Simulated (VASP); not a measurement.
# CuS (Fm-3m) in VASP: further runs, part 2 of 2

VASP 6.6.1.

**3. Single point, PBEsol**

This run uses another cell than the first one, of 15.69 Å³/atom.

INCAR reads:

```
SYSTEM = CuS
  PREC = Accurate
  ENCUT = 520
  EDIFF = 1E-6
  ISMEAR = 1
  SIGMA = 0.1
  LREAL = .False.
  LASPH = .True.
  NELM = 60
  ALGO = Normal
  ISIF = 2
  LWAVE = .False.
  LCHARG = .False.
  GGA = PS
  NBANDS = 16
```

KPOINTS reads:

```
Automatic mesh
0
Gamma
  10 10 10
  0 0 0
```

POSCAR reads:

```
CuS
1.0
    0.0000000000      2.5033021874      2.5033021874
    2.5033021874      0.0000000000      2.5033021874
    2.5033021874      2.5033021874      0.0000000000
Cu S
1 1
Direct
    0.0000000000      0.0000000000      0.0000000000
    0.5000000000      0.5000000000      0.5000000000
```

Potentials or basis: VASP PAW PBE potentials, release 64 (Cu, S).

On the command line:

```console
$ cat potpaw_PBE.64/Cu/POTCAR potpaw_PBE.64/S/POTCAR > POTCAR
$ mpirun -np 1 vasp_std > vasp.out
```

OUTCAR:

```text
SYSTEM = CuS
   PREC = Accurate
   ENCUT = 520
   EDIFF = 1E-6
   ISMEAR = 1
   LREAL = .False.
   LASPH = .True.
   NELM = 60
   ISIF = 2
   GGA = PS

 ion  position               nearest neighbor table
   1  0.000  0.000  0.000-   2 2.50   2 2.50   2 2.50   2 2.50   2 2.50   2 2.50
   2  0.500  0.500  0.500-   1 2.50   1 2.50   1 2.50   1 2.50   1 2.50   1 2.50

  LATTYP: Found a face centered cubic cell.
 ALAT       =     5.0066043748

  Lattice vectors:

 A1 = (   0.0000000000,   2.5033021874,   2.5033021874)
 A2 = (   2.5033021874,   0.0000000000,   2.5033021874)
 A3 = (   2.5033021874,   2.5033021874,   0.0000000000)

Analysis of symmetry for initial positions (statically):
=====================================================================
 Subroutine PRICEL returns:
 Original cell was already a primitive cell.

 Routine SETGRP: Setting up the symmetry group for a
 face centered cubic supercell.

 Subroutine GETGRP returns: Found 48 space group operations
 (whereof 48 operations were pure point group operations)
 out of a pool of 48 trial point group operations.

The static configuration has the point symmetry O_h .

Analysis of symmetry for dynamics (positions and initial velocities):
=====================================================================
 Subroutine PRICEL returns:
 Original cell was already a primitive cell.

 Routine SETGRP: Setting up the symmetry group for a
 face centered cubic supercell.

 Subroutine GETGRP returns: Found 48 space group operations
 (whereof 48 operations were pure point group operations)
 out of a pool of 48 trial point group operations.

The dynamic configuration has the point symmetry O_h .

 Subroutine INISYM returns: Found 48 space group operations
 (whereof 48 operations are pure point group operations),
 and found     1 'primitive' translations

----------------------------------------------------------------------------------------

                                     Primitive cell

  volume of cell :      31.3740

  direct lattice vectors                    reciprocal lattice vectors
     0.000000000  2.503302187  2.503302187    -0.199736173  0.199736173  0.199736173
     2.503302187  0.000000000  2.503302187     0.199736173 -0.199736173  0.199736173
     2.503302187  2.503302187  0.000000000     0.199736173  0.199736173 -0.199736173

  length of vectors
     3.540203904  3.540203904  3.540203904     0.345953201  0.345953201  0.345953201

  position of ions in fractional coordinates (direct lattice)
     0.000000000  0.000000000  0.000000000
     0.500000000  0.500000000  0.500000000

  ion indices of the primitive-cell ions
   primitive index   ion index
                 1           1
                 2           2

----------------------------------------------------------------------------------------

 KPOINTS: Automatic mesh

Automatic generation of k-mesh.
 Grid dimensions read from file:
 generate k-points for:   10   10   10

 Generating k-lattice:

  Cartesian coordinates                     Fractional coordinates (reciprocal lattice)
    -0.019973617  0.019973617  0.019973617     0.100000000  0.000000000  0.000000000
     0.019973617 -0.019973617  0.019973617     0.000000000  0.100000000  0.000000000
     0.019973617  0.019973617 -0.019973617     0.000000000  0.000000000  0.100000000

  Length of vectors
     0.034595320  0.034595320  0.034595320

  Shift w.r.t. Gamma in fractional coordinates (k-lattice)
     0.000000000  0.000000000  0.000000000

 Subroutine IBZKPT returns following result:
 ===========================================

 Found     47 irreducible k-points:

 Following reciprocal coordinates:
            Coordinates               Weight
  0.000000  0.000000  0.000000      1.000000
  0.100000  0.000000  0.000000      8.000000
  0.200000  0.000000  0.000000      8.000000
  0.300000  0.000000  0.000000      8.000000
  0.400000  0.000000  0.000000      8.000000
  0.500000  0.000000  0.000000      4.000000
[... 16 lines left out ...]
  0.300000  0.300000  0.000000      6.000000
  0.400000  0.300000  0.000000     24.000000
 [... further k-points ...]
   k-points           NKPTS =     47   k-points in BZ     NKDIM =     47   number of bands    NBANDS=     16
   number of dos      NEDOS =    301   number of ions     NIONS =      2
   total plane-waves  NPLWV =  21952
   dimension x,y,z NGX =    28 NGY =   28 NGZ =   28
   dimension x,y,z NGXF=    56 NGYF=   56 NGZF=   56
   ions per type =               1   1
   NGX,Y,Z   is equivalent  to a cutoff of  13.15, 13.15, 13.15 a.u.
   NGXF,Y,Z  is equivalent  to a cutoff of  26.30, 26.30, 26.30 a.u.
 SYSTEM =  CuS
   PREC   = accura    normal or accurate (medium, high low for compatibility)
   ISTART =      0    job   : 0-new  1-cont  2-samecut
   ICHARG =      2    charge: 1-file 2-atom 10-const
   ISPIN  =      1    spin polarized calculation?
   LNONCOLLINEAR =      F non collinear calculations
   LSORBIT =      F    spin-orbit coupling
   LASPH  =      T    aspherical Exc in radial PAW
   ENCUT  =  520.0 eV  38.22 Ry    6.18 a.u.   6.58  6.58  6.58*2*pi/ulx,y,z
   NELM   =     60;   NELMIN=  2; NELMDL= -5     # of ELM steps
   EDIFF  = 0.1E-05   stopping-criterion for ELM
   LREAL  =      F    real-space projection
   EDIFFG = 0.1E-04   stopping-criterion for IOM
   NSW    =      0    number of steps for IOM
   IBRION =     -1    ionic relax: 0-MD 1-quasi-New 2-CG
   NFREE  =      0    steps in history (QN), initial steepest desc. (CG)
   ISIF   =      2    stress and relaxation
   ISYM   =      2    0-nonsym 1-usesym 2-fastsym
   POTIM  = 0.5000    time-step for ionic-motion
   TEBEG  =    0.0;   TEEND  =   0.0 temperature during run
   PSTRESS=    0.0 pullay stress
   NELECT =      17.0000    total number of electrons
   NUPDOWN=      -1.0000    fix difference up-down
   EMIN   =  10.00;   EMAX   =-10.00  energy-range for DOS
   EFERMI =   0.00;   METHOD = LEGACY
   ISMEAR =     1;   SIGMA  =   0.10  broadening in eV -4-tet -1-fermi 0-gaus
   EFERMI_NEDOS =   21; number of points for ismear=-14 and -15
   IALGO  =     38    algorithm
   IMIX   =      4    mixing-type and parameters
     AMIX     =   0.40;   BMIX     =  1.00
     AMIX_MAG =   1.60;   BMIX_MAG =  1.00
  volume/ion in A,a.u.               =      15.69       105.86
  Fermi-wavevector in a.u.,A,eV,Ry     =   1.334651  2.522126 24.235983  1.781294
  Thomas-Fermi vector in A             =   2.463416
   LORBIT       =      0    0 simple, 1 ext, 2 COOP (PROOUT), +10 PAW based schemes
   GGA     = PS    functional components
   LHFCALC =     F    Hartree Fock is set to
   AEXX    =    0.0000 exact exchange contribution
   IVDW    =     0    specifies the selected vdW correction
   LEPSILON=     F    determine dielectric tensor
   LRPA    =     F    only Hartree local field effects (RPA)
 non-spin polarized calculation
 Methfessel and Paxton  Order N= 1 SIGMA  =   0.10
  energy-cutoff  :      520.00
  volume of cell :       31.37
 maximum number of plane-waves:       873
 NGX is ok and might be reduce to    28
   NGX = 13   NGY = 13   NGZ = 13

 number of electron      17.0000014 magnetization

 Free energy of the ion-electron system (eV)
  ---------------------------------------------------
  ext. energy  EPLUGINS =         0.00000000
  ---------------------------------------------------
  free energy    TOTEN  =        -8.86614952 eV

  energy without entropy =       -8.86667098  energy(sigma->0) =       -8.86632334

 E-fermi :   5.7745     XC(G=0): -11.2010

 val. band max:        5.7654411566   @ k =  -0.1000   0.1000   0.0000
 cond. band min:       5.8221495990   @ k =  -0.4000   0.1000   0.0000
 fundamental gap:      0.0567084424
 Fermi energy:         5.7744571822

 k-point     1 :       0.0000    0.0000    0.0000
  band No.  band energies     occupation
      1      -8.4255      2.00000
      2       3.0922      2.00000
      3       3.0922      2.00000
      4       3.1457      2.00000
      5       3.1457      2.00000
      6       3.1457      2.00000
[... 8 lines left out ...]
     15      18.6635      0.00000
     16      18.6635      0.00000
[... 419 lines left out ...]
 k-point    24 :       0.4000    0.3000    0.0000
  band No.  band energies     occupation
      1      -6.9157      2.00000
      2       0.5369      2.00000
      3       2.4004      2.00000
      4       2.6601      2.00000
      5       3.1213      2.00000
      6       3.4239      2.00000
[... 8 lines left out ...]
     15      20.7572      0.00000
     16      23.0372      0.00000

 [... further k-points ...]

------------------------ aborting loop because EDIFF is reached ----------------------------------------

  FORCE on cell =-STRESS in cart. coord.  units (eV):
  Direction    XX          YY          ZZ          XY          YZ          ZX
  --------------------------------------------------------------------------------------
  -------------------------------------------------------------------------------------
  Total       -2.2517027     -2.2517027     -2.2517027     -0.0000000     -0.0000000      0.0000000
  in kB     -114.9878089   -114.9878089   -114.9878089     -0.0000000     -0.0000000      0.0000000
  external PRESSURE =    -114.9878089 kB  Pullay stress =       0.0000000 kB

 VOLUME and BASIS-vectors are now :
 -----------------------------------------------------------------------------
  energy-cutoff  :      520.00
  volume of cell :       31.37
      direct lattice vectors                 reciprocal lattice vectors
     0.000000000  2.503302187  2.503302187    -0.199736173  0.199736173  0.199736173
     2.503302187  0.000000000  2.503302187     0.199736173 -0.199736173  0.199736173
     2.503302187  2.503302187  0.000000000     0.199736173  0.199736173 -0.199736173

 POSITION                                       TOTAL-FORCE (eV/Angst)
 -----------------------------------------------------------------------------------
      0.00000      0.00000      0.00000        -0.000000      0.000000      0.000000
      2.50330      2.50330      2.50330         0.000000      0.000000     -0.000000
 -----------------------------------------------------------------------------------
    total drift:                               -0.000000      0.000000      0.000000

  FREE ENERGIE OF THE ION-ELECTRON SYSTEM (eV)
  ---------------------------------------------------
  free  energy   TOTEN  =        -8.8661495229 eV

  energy  without entropy=       -8.8666709765  energy(sigma->0) =       -8.86632334
```

stdout:

```text
POSCAR found type information on POSCAR CuS
 POSCAR found :  2 types and       2 ions
 scaLAPACK will be used
 -----------------------------------------------------------------------------
|                                                                             |
|                                                                             |
|     You enforced a specific xc type in the INCAR file but a different       |
|     I HOPE YOU KNOW WHAT YOU ARE DOING!                                     |
|                                                                             |
 -----------------------------------------------------------------------------

 LDA part: xc-table for (Slater+PW92), standard interpolation
 POSCAR, INCAR and KPOINTS ok, starting setup
 FFT: planning ... GRIDC
 FFT: planning ... GRID_SOFT
 FFT: planning ... GRID
 WAVECAR not read
 entering main loop
```

Wall time 43 s (1 thread of Intel Xeon 8259CL, shared host); peak memory 0.16 GiB.

What came out:

```
Free energy            : -8.8661 eV
Pressure               : -11.5 GPa
Band gap on the k mesh : zero (an odd number of electrons rules out a gap without spin polarisation)
```

Levels at points of the mesh, in eV from the Fermi level:
```csv
k point,band 5,band 6,band 7,band 8,band 9,band 10,band 11,band 12,band 13,band 14
"(0.00, 0.00, 0.00)",-2.63,-2.63,-0.76,-0.76,-0.76,3.05,9.64,9.64,9.64,12.74
"(0.50, 0.00, 0.00)",-2.27,-2.27,-1.99,0.90,0.90,4.20,6.34,6.34,9.29,13.95
"(0.50, 0.50, 0.00)",-2.64,-2.50,-2.16,-2.16,-1.87,1.15,6.12,12.39,13.65,13.65
```

Caveat: the cell stands under tension; the PAW data sets were made with another functional, which shifts forces and pressure a little.

The gap in the log of VASP goes by the Fermi energy; the results here count the filled bands.